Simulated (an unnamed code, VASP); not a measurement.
# GaAs in two plane-wave programs, part 2 of 2

Aim: how closely do two programs agree when they are given the same cell, functional and k mesh? The cell is taken from a series of runs on this material, whose earlier steps may have relaxed, scaled, displaced or heated it; both programs get it as it stands.

VASP 6.6.1 and the unnamed code.

So far: Starting point; VASP: zone-centre phonons, PBE, pair 1; the unnamed code: zone-centre phonons, PBE, pair 1; Differences.

## 5. VASP: zone-centre phonons, PBE, pair 2

Level of this step: PBE; plane waves and PAW (Ga_d, As) (VASP).

Second derivatives magnify differences that forces hide, and they need a tight electronic threshold. The cell compared in this pair holds 46.87 Å³, against 46.30 Å³ for the pair before.

Input file INCAR:

```
SYSTEM = GaAs
PREC = Accurate
ENCUT = 500
EDIFF = 1E-08
NELM = 120
ISMEAR = 0
SIGMA = 0.02
LREAL = .FALSE.
ALGO = Normal
GGA = PE
NBANDS = 15
LORBIT = 11
LWAVE = .FALSE.
LCHARG = .FALSE.
ISIF = 2
IBRION = 8
LASPH = .TRUE.
GGA_COMPAT = .FALSE.
EFERMI = MIDGAP
KPAR = 2
```

Input file POSCAR:

```
GaAs
1.0
    0.0000000000      2.8442177086      2.8968708494
    2.8442177086      0.0000000000      2.8968708494
    2.8442177086      2.8442177086      0.0000000000
Ga As
1 1
Direct
    0.0000000000      0.0000000000      0.0000000000
    0.7500000000      0.7500000000      0.7500000000
```

Input file KPOINTS:

```
Automatic mesh
0
Gamma
12 12 12
0 0 0
```

PAW data sets: Ga_d and As (PBE family, release 64).

Started as:

```bash
$ mpirun -np 2 vasp_std
```

Numbers of over 12 decimals in the logs are rounded to 6 here.

The program printed:

```text
[... set-up lines as in an earlier step ...]
 entering main loop
       N       E                     dE             d eps       ncg     rms          rms(c)
DAV:   1     0.816290505960E+02    0.81629E+02   -0.88789E+03  4978   0.159E+03
DAV:   2    -0.201460482426E+01   -0.83644E+02   -0.80226E+02  5401   0.309E+02
DAV:   3    -0.832484261899E+01   -0.63102E+01   -0.62851E+01  6031   0.682E+01
DAV:   4    -0.842289573592E+01   -0.98053E-01   -0.98029E-01  5791   0.947E+00
[...]
DAV:  12    -0.827241062798E+01   -0.36271E-06   -0.12261E-06  6199   0.151E-02    0.148E-03
DAV:  13    -0.827241102014E+01   -0.39216E-06   -0.52587E-07  5912   0.535E-03    0.615E-04
DAV:  14    -0.827241101504E+01    0.51000E-08   -0.95941E-09  5065   0.113E-03
   1 F= -.82724110E+01 E0= -.82724110E+01  d E =-.204098E-16
 Linear response reoptimize wavefunctions to high precision
DAV:   1    -0.827241104747E+01   -0.32430E-07   -0.37550E-09  5751   0.536E-04
DAV:   2    -0.827241104749E+01   -0.13642E-10   -0.87760E-11  4125   0.734E-05
 Linear response DOF=           4
 Linear response progress:
[...]
RMM:   9    -0.437501640259E-01    0.72940E-07   -0.21115E-08 28817   0.300E-04    0.749E-06
RMM:  10    -0.437500939131E-01    0.70113E-07   -0.27427E-08 28999   0.110E-04    0.425E-06
RMM:  11    -0.437500993218E-01   -0.54086E-08   -0.27254E-08 28435   0.452E-05    0.141E-06
 first order change of Fermi-energy   0.56434E-04
 force on displaced ion       2 direction 1 :  -8.715  -0.000   0.000
 Linear response progress:
  Degree of freedom:   4/  4
       N       E                     dE             d eps       ncg     rms          rms(c)
RMM:   1    -0.442486137490E-01   -0.44249E-01    0.64963E-02 18352   0.145E+00
RMM:   2    -0.435696988064E-01    0.67891E-03   -0.38936E-03 15012   0.365E-01    0.797E-02
RMM:   3    -0.435897061656E-01   -0.20007E-04   -0.29468E-04 16913   0.115E-01    0.453E-02
RMM:   4    -0.438558489972E-01   -0.26614E-03   -0.53076E-05 16934   0.534E-02    0.437E-03
[...]
RMM:   9    -0.438533818640E-01    0.83362E-07   -0.20049E-09 16882   0.295E-04    0.737E-06
RMM:  10    -0.438533238713E-01    0.57993E-07   -0.75551E-10 17003   0.105E-04    0.392E-06
RMM:  11    -0.438533303725E-01   -0.65012E-08   -0.12164E-10 16794   0.440E-05    0.137E-06
 first order change of Fermi-energy  -0.14723E+01
 force on displaced ion       2 direction 3 :  -0.000  -0.000  -8.741
 Linear response finished
```

Hardware: 2 MPI ranks of Intel Xeon Platinum 8259CL at 2.50GHz (Skylake/Cascade Lake), shared host.

OUTCAR, selected parts (step 5):

```text
  Total        0.3671427      0.3671427      0.0460147      0.0000000     -0.0000000      0.0000000
  in kB       12.5504886     12.5504886      1.5729757      0.0000000     -0.0000000      0.0000000
  external PRESSURE =       8.8913177 kB  Pullay stress =       0.0000000 kB

 POSITION                                       TOTAL-FORCE (eV/Angst)
 -----------------------------------------------------------------------------------
      0.00000      0.00000      0.00000        -0.000000     -0.000000      0.000000
      4.26633      4.26633      4.34531         0.000000      0.000000     -0.000000
 -----------------------------------------------------------------------------------
    total drift:                               -0.000001     -0.000001      0.000001

[... 1 part as in an earlier step ...]

[... 1 further part left out ...]
```

## 6. The unnamed code: zone-centre phonons, PBE, pair 2

The same cell, functional, mesh and smearing now go to the unnamed code, which takes its cutoff from its data sets.

The cell is taken from a series of runs on this material, whose earlier steps may have relaxed, scaled, displaced or heated it; both programs get it as it stands.

Input file input.yaml:

```yaml
crystal:
  lattice:
    - [0.0, 2.8442177086, 2.8968708494]
    - [2.8442177086, 0.0, 2.8968708494]
    - [2.8442177086, 2.8442177086, 0.0]
  atoms:
    - { symbol: Ga, position: [0.0, 0.0, 0.0] }
    - { symbol: As, position: [0.75, 0.75, 0.75] }
kpoints:
  mp_grid: { grid: [12, 12, 12] }
hamiltonian:
  xc: pbe
  pseudopotentials: { kind: paw, paw: { folder: soft_1 } }
scf:
  occupations: { method: gaussian, width: 0.02 }
output:
  eigenvalues: true
phonons:
  method: dfpt
```

Started as:

```bash
$ dft run input.yaml --threads 4 --pin off --max-ram 10240MiB --backend cpu --events-out ev --progress --plain --runs-dir out
```

The program printed:

```text
[...]
Crystal: 2 atoms, lattice volume = 46.869 Å³
Basis set: ecut = 420 eV, 909 PW (Γ), exchange–correlation on 60×60×60 points (8 copies of the dense FFT grid, shifted against one another)
Bands: 18, of which v1, the nominal top of the filled ones, is band 14 counted from 1 (13 counted from 0)
Symmetry: 8 space group operations
k-points: 280 of 1728 (irreducible under 4 space group operations, time reversal used)
[...]
k-point 1: bands = [... 10 lower, -4.9474, 6.1801, 7.2992, 7.3753, 8.6105, 11.2796, 11.3211, 11.3791]
  k-point 2: bands = [... 10 lower, -4.7217, 4.7430, 7.0384, 7.1313, 8.9284, 11.6900, 11.6918, 12.0323]
  k-point 279: bands = [... 10 lower, -2.7265, 0.7345, 4.9751, 4.9751, 9.0566, 9.2364, 17.3227, 17.3227]
[...]
ASR residual: 1.770e-5 → 0.000e0 eV/Å²; symmetrization residual: 4.543e-6 eV/Å²
  ASR residual per site (eV/Å²): 4.74e-6 1.77e-5
  Γ frequencies (cm⁻¹): 0.00 0.00 0.00 255.33 255.33 255.69
[...]
[key lines of the parts left out:]
SCF converged after 10 iterations
Free energy (F): -8639.869903 eV
Fermi energy:    7.583849 eV
```

The job ended after 35 s (4 threads of Arm Neoverse V1, shared host; peak memory 0.98 GiB).

## 7. Comparison

What differs besides the data sets and the points named for the pairs above, as far as they apply: the data sets hold 28 valence electrons in the unnamed code (on its PAW soft_1 files) and 18 in VASP. Total energies have different zeros and are not compared.

The two programs side by side:

```csv
quantity,unnamed code,VASP,difference
optical mode 1 to 2 (cm⁻¹),255.3,255.9,-0.20 %
optical mode 3 (cm⁻¹),255.7,256.4,-0.29 %
```

Modes are paired by rising frequency, not by their patterns, so a pair may set unlike modes beside each other; they are those without the splitting of longitudinal modes.

## 8. Summary of results

```yaml
r_m_s_difference_of_the_optical_zone_centre_modes_each_program_s_sorted_by_frequency_zone_centre_phonons_pbe_pair_1: 0.75 cm⁻¹
r_m_s_difference_of_the_optical_zone_centre_modes_each_program_s_sorted_by_frequency_zone_centre_phonons_pbe_pair_2: 0.61 cm⁻¹
```

The r.m.s. difference of the optical zone-centre modes, each program's sorted by frequency is 0.75 cm⁻¹ (zone-centre phonons, PBE, pair 1). The data sets hold unlike numbers of valence electrons (28 in the unnamed code and 18 in VASP), so part of the differences may come from the potentials. Such differences can come from data sets, numerical settings and the points named under the comparisons, not from the functional's error against experiment.

[Lines on the potential files, build, host, timing and source positions are cut from VASP's logs without a mark.]

[Logs are printed without paths, hosts, clocks, repeated set-up lines and the standing remarks that a program may print on its own settings, such as how far it seeks lower states.]

[Hosts, paths, dates, database ids (printed as entryN), source tags and the programs' standing remarks are cut or masked in the printed files.]

[VASP runs that did not converge can be left out without a line of their own.]
